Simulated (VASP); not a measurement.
# A single sheet of SnSe2: what the settings do to the work function

Aim: find which settings matter for a slab model of a single sheet of SnSe2, and what they cost.

Program: VASP 6.6.1. Level of theory: LDA; plane waves and PAW (Se, Sn), in the first sound run; inputs show where later runs differ. Results are calculated unless marked as measured.

## (1) Starting point

The cell holds 3 atoms: 2 Se and 1 Sn. Cell: a = 3.811 Å, b = 3.811 Å, c = 18.056 Å, α = 90.0°, β = 90.0°, γ = 120.0°. It derives from SnSe2. 1 sheet cut from a layered arrangement of the crystal. Vacuum lies along c.

Structure file:

```xyz
3
Lattice="3.8110 0.0000 0.0000 -1.9055 3.3004 0.0000 0.0000 0.0000 18.0557" Properties=species:S:1:pos:R:3
Se    0.0000    2.2003   10.5557
Se    1.9055    1.1001    7.5000
Sn    0.0000    0.0000    9.0279
```

## (2) The base run

The base run sets the number that all others are held against.

INCAR reads:

```
SYSTEM = SnSe2
PREC = Normal
ENCUT = 350
EDIFF = 1E-06
NELM = 120
ISMEAR = 0
SIGMA = 0.05
LREAL = .FALSE.
ALGO = Normal
GGA = CA
NBANDS = 14
LORBIT = 11
LWAVE = .FALSE.
LCHARG = .FALSE.
KPAR = 4
LASPH = .TRUE.
IDIPOL = 3
LDIPOL = .TRUE.
DIPOL = 0.5 0.5 0.5
LVHAR = .TRUE.
LVACPOTAV = .TRUE.
NEDOS = 1500
```

POSCAR reads:

```
SnSe2
1.0
    3.8110000000      0.0000000000      0.0000000000
   -1.9055000000      3.3004228140      0.0000000000
    0.0000000000      0.0000000000     18.0557280000
Se Sn
2 1
Direct
    0.3333333330      0.6666666670      0.5846193520
    0.6666666670      0.3333333330      0.4153806480
    0.0000000000      0.0000000000      0.5000000000
```

KPOINTS reads:

```
Automatic mesh
0
Gamma
9 9 1
0 0 0
```

The projector-augmented-wave data sets are Se and Sn (PBE family, release 64).

Launch:

```sh
$ mpirun -np 4 vasp_std
```

The program printed:

```text
[banner, memory and clock lines left out]
running    4 mpi-ranks, on    1 nodes
 distrk:  each k-point on    1 cores,    4 groups
 distr:  one band on    1 cores,    1 groups

 POSCAR found type information on POSCAR SeSn
 POSCAR found :  2 types and       3 ions
|                                                                             |
|               ----> ADVICE to this user running VASP <----                  |
|                                                                             |
|     You enforced a specific xc type in the INCAR file but a different       |
|     [... a line on the potential file left out ...]
|     I HOPE YOU KNOW WHAT YOU ARE DOING!                                     |
|                                                                             |

 LDA part: xc-table for (Slater(with rela. corr.)+CA(PZ))
 , standard interpolation
 POSCAR, INCAR and KPOINTS ok, starting setup
 FFT: planning ... GRIDC
 FFT: planning ... GRID_SOFT
 FFT: planning ... GRID
 WAVECAR not read
 entering main loop
       N       E                     dE             d eps       ncg     rms          rms(c)
DAV:   1     0.939227738827E+02    0.93923E+02   -0.40858E+03   336   0.597E+02
DAV:   2    -0.397815868244E+01   -0.97901E+02   -0.91572E+02   564   0.128E+02
DAV:   3    -0.138496558743E+02   -0.98715E+01   -0.97289E+01   438   0.507E+01
DAV:   4    -0.140551527809E+02   -0.20550E+00   -0.20517E+00   414   0.875E+00
DAV:   5    -0.140587158255E+02   -0.35630E-02   -0.35628E-02   428   0.113E+00    0.506E+00
DAV:   6    -0.137482109276E+02    0.31050E+00   -0.29601E-01   414   0.290E+00    0.307E+00
DAV:   7    -0.136778409174E+02    0.70370E-01   -0.19878E-01   420   0.218E+00    0.530E-01
DAV:   8    -0.136725032738E+02    0.53376E-02   -0.13131E-02   432   0.732E-01    0.233E-01
DAV:   9    -0.136724076834E+02    0.95590E-04   -0.17452E-03   432   0.246E-01    0.540E-02
DAV:  10    -0.136724613365E+02   -0.53653E-04   -0.75219E-05   438   0.593E-02    0.258E-02
DAV:  11    -0.136725717579E+02   -0.11042E-03   -0.45326E-05   390   0.356E-02    0.745E-03
DAV:  12    -0.136726149224E+02   -0.43165E-04   -0.40118E-06   420   0.101E-02    0.703E-03
DAV:  13    -0.136726972293E+02   -0.82307E-04   -0.22125E-05   360   0.170E-02    0.449E-03
DAV:  14    -0.136727240634E+02   -0.26834E-04   -0.41893E-06   408   0.726E-03    0.339E-03
DAV:  15    -0.136727309778E+02   -0.69144E-05   -0.35828E-07   372   0.228E-03    0.219E-03
DAV:  16    -0.136727446069E+02   -0.13629E-04   -0.76139E-07   340   0.421E-03    0.352E-03
DAV:  17    -0.136727499286E+02   -0.53217E-05   -0.29963E-07   352   0.233E-03    0.153E-03
DAV:  18    -0.136727525986E+02   -0.26700E-05   -0.15174E-07   312   0.188E-03    0.597E-04
DAV:  19    -0.136727538362E+02   -0.12376E-05   -0.39690E-08   306   0.886E-04    0.128E-04
DAV:  20    -0.136727543528E+02   -0.51662E-06   -0.18105E-08   306   0.449E-04
|                                                                             |
|           W    W    AA    RRRRR   N    N  II  N    N   GGGG   !!!           |
|           W    W   A  A   R    R  NN   N  II  NN   N  G    G  !!!           |
|           W    W  A    A  R    R  N N  N  II  N N  N  G       !!!           |
|           W WW W  AAAAAA  RRRRR   N  N N  II  N  N N  G  GGG   !            |
|           WW  WW  A    A  R   R   N   NN  II  N   NN  G    G                |
|           W    W  A    A  R    R  N    N  II  N    N   GGGG   !!!           |
|                                                                             |
|     Did not find any points to average over, which means that no vacuum     |
|     field-free region was found. Please increase the size of  your cell     |
|     in the dimension of the dipole correction to obtain accurate            |
|     workfunction values.                                                    |
|                                                                             |

   1 F= -.13672754E+02 E0= -.13672754E+02  d E =-.308709E-11
```

The job ended after 6.4 s (4 MPI ranks of Intel Xeon Platinum 8259CL at 2.50GHz (Skylake/Cascade Lake), shared host; peak memory 0.6 GiB).

The logs omit lines about the potential files and the build; timing stands in the text.

Parts of OUTCAR (step 2):

```text
ion  position               nearest neighbor table
   1  0.333  0.667  0.585-   3 2.68   3 2.68   3 2.68
   2  0.667  0.333  0.415-   3 2.68   3 2.68   3 2.68
   3  0.000  0.000  0.500-   1 2.68   2 2.68   2 2.68   1 2.68   2 2.68   1 2.68

  LATTYP: Found a hexagonal cell.
 ALAT       =     3.8110000000
 C/A-ratio  =     4.7377927053

 Subroutine GETGRP returns: Found 12 space group operations
 (whereof 12 operations were pure point group operations)

The static configuration has the point symmetry D_3d.

 Found     12 irreducible k-points:

   k-points           NKPTS =     12   k-points in BZ     NKDIM =     12   number of bands    NBANDS=     14

   dimension x,y,z NGX =    18 NGY =   18 NGZ =   84
   dimension x,y,z NGXF=    36 NGYF=   36 NGZF=  168

   ENCUT  =  350.0 eV  25.72 Ry    5.07 a.u.   5.81  5.81 27.54*2*pi/ulx,y,z

   NELECT =      16.0000    total number of electrons

 k-points in reciprocal lattice and weights: Automatic mesh
   0.00000000  0.00000000  0.00000000       0.012
   0.11111111 -0.00000000  0.00000000       0.074
   0.22222222 -0.00000000  0.00000000       0.074
   0.33333333 -0.00000000  0.00000000       0.074
   0.44444444 -0.00000000  0.00000000       0.074
   0.11111111  0.11111111  0.00000000       0.074
   0.22222222  0.11111111  0.00000000       0.148
   0.33333333  0.11111111  0.00000000       0.148
   0.44444444  0.11111111  0.00000000       0.074
   0.22222222  0.22222222  0.00000000       0.074
   0.33333333  0.22222222  0.00000000       0.148
   0.33333333  0.33333333  0.00000000       0.025

 dipolmoment           0.000000      0.000000      0.000000 electrons x Angstroem

 average (electrostatic) potential at core
       1 -60.1652       2 -60.1652       3 -51.6288

 E-fermi :  -2.9937

 k-point     1 :       0.0000    0.0000    0.0000
  band No.  band energies     occupation
    ...
      4      -4.1819      2.00000
      5      -3.7822      2.00000
      6      -3.7822      2.00000
      7      -3.3315      2.00000
      8      -3.3315      2.00000
      9      -1.5772      0.00000
     10      -0.2844      0.00000
     11       1.3776      0.00000
     12       1.3776      0.00000
     13       2.6062      0.00000
    ...

 k-point     2 :       0.1111   -0.0000    0.0000
  band No.  band energies     occupation
    ...
      4      -4.8306      2.00000
      5      -4.1918      2.00000
      6      -4.1153      2.00000
      7      -3.9564      2.00000
      8      -3.2191      2.00000
      9      -0.9549      0.00000
     10       0.3848      0.00000
     11       1.2777      0.00000
     12       1.6922      0.00000
     13       2.8223      0.00000
    ...

 k-point     3 :       0.2222   -0.0000    0.0000
  band No.  band energies     occupation
    ...
      4      -6.2152      2.00000
      5      -4.9493      2.00000
      6      -4.8226      2.00000
      7      -3.9596      2.00000
      8      -3.2590      2.00000
      9      -1.0825      0.00000
     10       0.8189      0.00000
     11       2.2801      0.00000
     12       2.3272      0.00000
     13       2.9741      0.00000
    ...

  Total        0.0373818      0.0373818      1.3436466      0.0000000      0.0000000      0.0000000
  in kB        0.2637227      0.2637227      9.4792090      0.0000000      0.0000000      0.0000000
  external PRESSURE =       3.3355515 kB  Pullay stress =       0.0000000 kB

  energy-cutoff  :      350.00
  volume of cell :      227.10
      direct lattice vectors                 reciprocal lattice vectors
     3.811000000  0.000000000  0.000000000     0.262398321  0.151495741  0.000000000
    -1.905500000  3.300422814  0.000000000     0.000000000  0.302991482  0.000000000
     0.000000000  0.000000000 18.055728000     0.000000000  0.000000000  0.055384086

 POSITION                                       TOTAL-FORCE (eV/Angst)
 -----------------------------------------------------------------------------------
     -0.00000      2.20028     10.55573        -0.000000      0.000000      0.446309
      1.90550      1.10014      7.50000         0.000000      0.000000     -0.446309
      0.00000      0.00000      9.02786         0.000000      0.000000      0.000000
 -----------------------------------------------------------------------------------
    total drift:                                0.000000     -0.000000     -0.000000

  FREE ENERGIE OF THE ION-ELECTRON SYSTEM (eV)
  ---------------------------------------------------
  free  energy   TOTEN  =       -13.6727543528 eV

  energy  without entropy=      -13.6727543528  energy(sigma->0) =      -13.67275435

 vacuum level on the upper side and lower side of the slab         3.109         3.109

 total charge
# of ion       s       p       d       tot
------------------------------------------
    1        1.488   2.320   0.027   3.835
    2        1.488   2.320   0.027   3.835
    3        1.276   1.597   0.343   3.216
--------------------------------------------------
tot          4.251   6.238   0.397  10.886

[... 3 further parts left out ...]
```

The gap is read on the k-mesh alone, so it is an upper bound where the band edges lie off the mesh. The PAW data sets were made with PBE, though LDA sets exist; this is a small mismatch. The data set Sn keeps the semicore shell frozen, which is cheaper and a little less accurate.

This step gave:

```
electronic cycles                                 : 20
electrons                                         : 16
free energy (TOTEN)                               : -13.67 eV
Fermi energy                                      : -2.994 eV
metallic                                          : no
dipole moment                                     : 0, 0, 0 e·Å
vacuum levels                                     : 3.109, 3.109 eV
ionisation potentials of the upper and lower face : 6.328, 6.328 eV
electron affinities of the upper and lower face   : 5.405, 5.405 eV
highest filled level below the vacuum             : 6.328 eV
gap on the k-mesh                                 : 0.9236 eV
least direct gap on the k-mesh                    : 1.209 eV
```

Zero at the Fermi level. The planar average of the electrostatic potential by height:

height (Å), planar average of the electrostatic potential (eV) and a bar from the least value:
```
      0.0       6.10 ##############################
      0.5       6.10 ##############################
      1.0       6.10 ##############################
      1.5       6.10 ##############################
      2.0       6.10 ##############################
      2.5       6.10 ##############################
      3.0       6.10 ##############################
      3.5       6.10 ##############################
      4.0       6.10 ##############################
      4.5       6.10 ##############################
      5.0       6.08 ##############################
      5.5       5.99 ##############################
      6.0       5.61 #############################
      6.5       3.96 #########################
      7.0      -2.77 ###########
      7.5      -6.15 ###
      8.0      -6.41 ###
      8.5      -6.04 ####
      9.0      -7.76 
      9.5      -6.34 ###
     10.0      -6.27 ###
     10.5      -6.26 ###
     11.0      -3.51 #########
     11.5       3.63 #########################
     12.0       5.51 #############################
     12.5       5.97 ##############################
     13.0       6.07 ##############################
     13.5       6.10 ##############################
     14.0       6.10 ##############################
     14.5       6.10 ##############################
     15.0       6.10 ##############################
     15.5       6.10 ##############################
     16.0       6.10 ##############################
     16.5       6.10 ##############################
     17.0       6.10 ##############################
     17.5       6.10 ##############################
```

Density of states in the PAW spheres, an atom over height of the layer and energy from the Fermi level.

Values in states/eV, 22 rows by 3 columns, each cell a mean:
```
0.00 0.00 0.00
0.05 0.01 0.05
0.78 0.19 0.78
1.37 0.41 1.37
0.80 0.34 0.80
0.14 0.07 0.14
0.38 0.37 0.38
0.50 0.57 0.50
0.42 0.52 0.42
0.41 0.58 0.41
0.24 0.34 0.24
0.22 0.33 0.22
0.29 0.46 0.29
0.17 0.28 0.17
0.00 0.00 0.00
0.02 0.05 0.02
0.16 0.38 0.16
0.10 0.32 0.10
0.10 0.37 0.10
0.13 0.64 0.13
0.15 0.92 0.15
0.00 0.04 0.00
```
Columns: height of the layer (Å) from 7.5 to 10.6; rows upwards: energy from the Fermi level (eV) from -7.9 to 0.5.

Force by atom:

| atom | x (eV/Å) | y (eV/Å) | z (eV/Å) | size |
| --- | --- | --- | --- | --- |
| Se1 | 0.000 | 0.000 | 0.446 | 0.446 |
| Se2 | 0.000 | 0.000 | -0.446 | 0.446 |
| Sn3 | 0.000 | 0.000 | 0.000 | 0.000 |

The highest filled level lies 6.33 eV below the vacuum at the upper face.

The map of layer states is cut here 0.5 eV above the Fermi level, so it leaves out the states above that.

## (3) Another mesh, mesh points along a 3, k-mesh 3×3×1

The mesh decides how well the Fermi level or the band edge is found.

Edit INCAR of step 2 so:

```diff
@@ -14,3 +14,3 @@
 LCHARG = .FALSE.
-KPAR = 4
+NCORE = 4
 LASPH = .TRUE.
@@ -21,2 +21 @@
 LVACPOTAV = .TRUE.
-NEDOS = 1500
```

POSCAR is that of step 2.

KPOINTS reads:

```
Automatic mesh
0
Gamma
3 3 1
0 0 0
```

Launch:

```sh
$ mpirun -np 4 vasp_std
```

The program printed:

```text
[banner, memory and clock lines left out]
running    4 mpi-ranks, on    1 nodes
 distrk:  each k-point on    4 cores,    1 groups
 distr:  one band on    4 cores,    1 groups

 POSCAR found type information on POSCAR SeSn
 POSCAR found :  2 types and       3 ions
 [... a notice as in an earlier step ...]

 LDA part: xc-table for (Slater(with rela. corr.)+CA(PZ))
 , standard interpolation
 POSCAR, INCAR and KPOINTS ok, starting setup
 FFT: planning ... GRIDC
 FFT: planning ... GRID_SOFT
 FFT: planning ... GRID
 WAVECAR not read
 entering main loop
       N       E                     dE             d eps       ncg     rms          rms(c)
DAV:   1     0.887949659610E+02    0.88795E+02   -0.39872E+03    84   0.594E+02
DAV:   2    -0.303250038613E+01   -0.91827E+02   -0.87461E+02   146   0.130E+02
DAV:   3    -0.134608042595E+02   -0.10428E+02   -0.10044E+02   120   0.505E+01
DAV:   4    -0.136776592514E+02   -0.21685E+00   -0.21668E+00   102   0.879E+00
DAV:   5    -0.136809221065E+02   -0.32629E-02   -0.32625E-02   102   0.106E+00    0.508E+00
DAV:   6    -0.133086936122E+02    0.37223E+00   -0.37063E-01   102   0.323E+00    0.309E+00
DAV:   7    -0.132273937443E+02    0.81300E-01   -0.24644E-01   102   0.238E+00    0.600E-01
DAV:   8    -0.132216427906E+02    0.57510E-02   -0.13354E-02   102   0.753E-01    0.271E-01
DAV:   9    -0.132215054638E+02    0.13733E-03   -0.19214E-03   108   0.260E-01    0.633E-02
DAV:  10    -0.132215734347E+02   -0.67971E-04   -0.83543E-05   108   0.644E-02    0.252E-02
DAV:  11    -0.132217223546E+02   -0.14892E-03   -0.62118E-05    96   0.408E-02    0.870E-03
DAV:  12    -0.132217700070E+02   -0.47652E-04   -0.49123E-06   102   0.107E-02    0.831E-03
DAV:  13    -0.132218753898E+02   -0.10538E-03   -0.29456E-05    90   0.190E-02    0.416E-03
DAV:  14    -0.132219063651E+02   -0.30975E-04   -0.47041E-06    96   0.720E-03    0.351E-03
DAV:  15    -0.132219171875E+02   -0.10822E-04   -0.55128E-07    92   0.240E-03    0.167E-03
DAV:  16    -0.132219353222E+02   -0.18135E-04   -0.64896E-07    82   0.294E-03    0.200E-03
DAV:  17    -0.132219400054E+02   -0.46832E-05   -0.13670E-07    84   0.136E-03    0.144E-03
DAV:  18    -0.132219442149E+02   -0.42095E-05   -0.16167E-07    78   0.180E-03    0.713E-04
DAV:  19    -0.132219449393E+02   -0.72445E-06   -0.38123E-08    84   0.807E-04
 [... a notice as in an earlier step ...]

   1 F= -.13221945E+02 E0= -.13221945E+02  d E =-.241478E-11
```

The job ended after 3 s (4 MPI ranks; peak memory 0.41 GiB).

Parts of OUTCAR (step 3):

```text
The static configuration has the point symmetry D_3d.

 Found      3 irreducible k-points:

   k-points           NKPTS =      3   k-points in BZ     NKDIM =      3   number of bands    NBANDS=     14

   NELECT =      16.0000    total number of electrons

 E-fermi :  -2.9939

 k-point     1 :       0.0000    0.0000    0.0000
  band No.  band energies     occupation
    ...
      4      -4.0988      2.00000
      5      -3.6856      2.00000
      6      -3.6856      2.00000
      7      -3.2267      2.00000
      8      -3.2267      2.00000
      9      -1.5140      0.00000
     10      -0.2398      0.00000
     11       1.4314      0.00000
     12       1.4314      0.00000
     13       2.6103      0.00000
    ...

 k-point     2 :       0.3333   -0.0000    0.0000
  band No.  band energies     occupation
    ...
      4      -7.0899      2.00000
      5      -5.3827      2.00000
      6      -5.2534      2.00000
      7      -3.7323      2.00000
      8      -3.2976      2.00000
      9      -1.7595      0.00000
     10       1.0450      0.00000
     11       2.3523      0.00000
     12       2.7916      0.00000
     13       3.3913      0.00000
    ...

  Total        1.3752175      1.3752175      0.6985888      0.0000000      0.0000000     -0.0000000
  in kB        9.7019371      9.7019371      4.9284308      0.0000000      0.0000000     -0.0000000
  external PRESSURE =       8.1107683 kB  Pullay stress =       0.0000000 kB

 POSITION                                       TOTAL-FORCE (eV/Angst)
 -----------------------------------------------------------------------------------
     -0.00000      2.20028     10.55573        -0.000000     -0.000000      0.235456
      1.90550      1.10014      7.50000        -0.000000      0.000000     -0.235456
      0.00000      0.00000      9.02786         0.000000      0.000000      0.000000
 -----------------------------------------------------------------------------------
    total drift:                                0.000000     -0.000000     -0.000000

  FREE ENERGIE OF THE ION-ELECTRON SYSTEM (eV)
  ---------------------------------------------------
  free  energy   TOTEN  =       -13.2219449393 eV

  energy  without entropy=      -13.2219449393  energy(sigma->0) =      -13.22194494

 vacuum level on the upper side and lower side of the slab         3.095         3.095

 total charge
# of ion       s       p       d       tot
------------------------------------------
    1        1.479   2.352   0.026   3.856
    2        1.479   2.352   0.026   3.856
    3        1.258   1.601   0.350   3.208
--------------------------------------------------
tot          4.215   6.304   0.401  10.920

[... 7 parts as in an earlier step ...]

[... 3 further parts left out ...]
```

A gap read on the k-mesh alone can miss the band edges.

Numbers from this step:

| Quantity | Value |
| --- | --- |
| electronic cycles | 19 |
| free energy (TOTEN) | -13.22 eV |
| vacuum levels | 3.095, 3.095 eV |
| ionisation potentials of the upper and lower face | 6.322, 6.322 eV |
| electron affinities of the upper and lower face | 4.855, 4.855 eV |
| highest filled level below the vacuum | 6.322 eV |
| gap on the k-mesh | 1.467 eV |
| least direct gap on the k-mesh | 1.538 eV |

Force by atom:

| atom | x (eV/Å) | y (eV/Å) | z (eV/Å) | size |
| --- | --- | --- | --- | --- |
| Se1 | 0.000 | 0.000 | 0.235 | 0.235 |
| Se2 | 0.000 | 0.000 | -0.235 | 0.235 |
| Sn3 | 0.000 | 0.000 | 0.000 | 0.000 |

Against the base run its depth below the vacuum changes by -0.01 eV and the energy by +150.3 meV an atom.

(Part 1 of 4 ends here.)

[Lines on the potential files, build, host, timing and source positions are cut from VASP's logs without a mark.]

[Logs are printed without paths, hosts, clocks, repeated set-up lines and the standing remarks that a program may print on its own settings, such as how far it seeks lower states.]

[Hosts, paths, dates, database ids (printed as entryN), source tags and the programs' standing remarks are cut or masked in the printed files.]

[Runs that stopped without an error message from VASP are left out.]

[In band tables of VASP the shares of atoms and orbitals are scaled to a sum of 1 inside the atoms' spheres.]
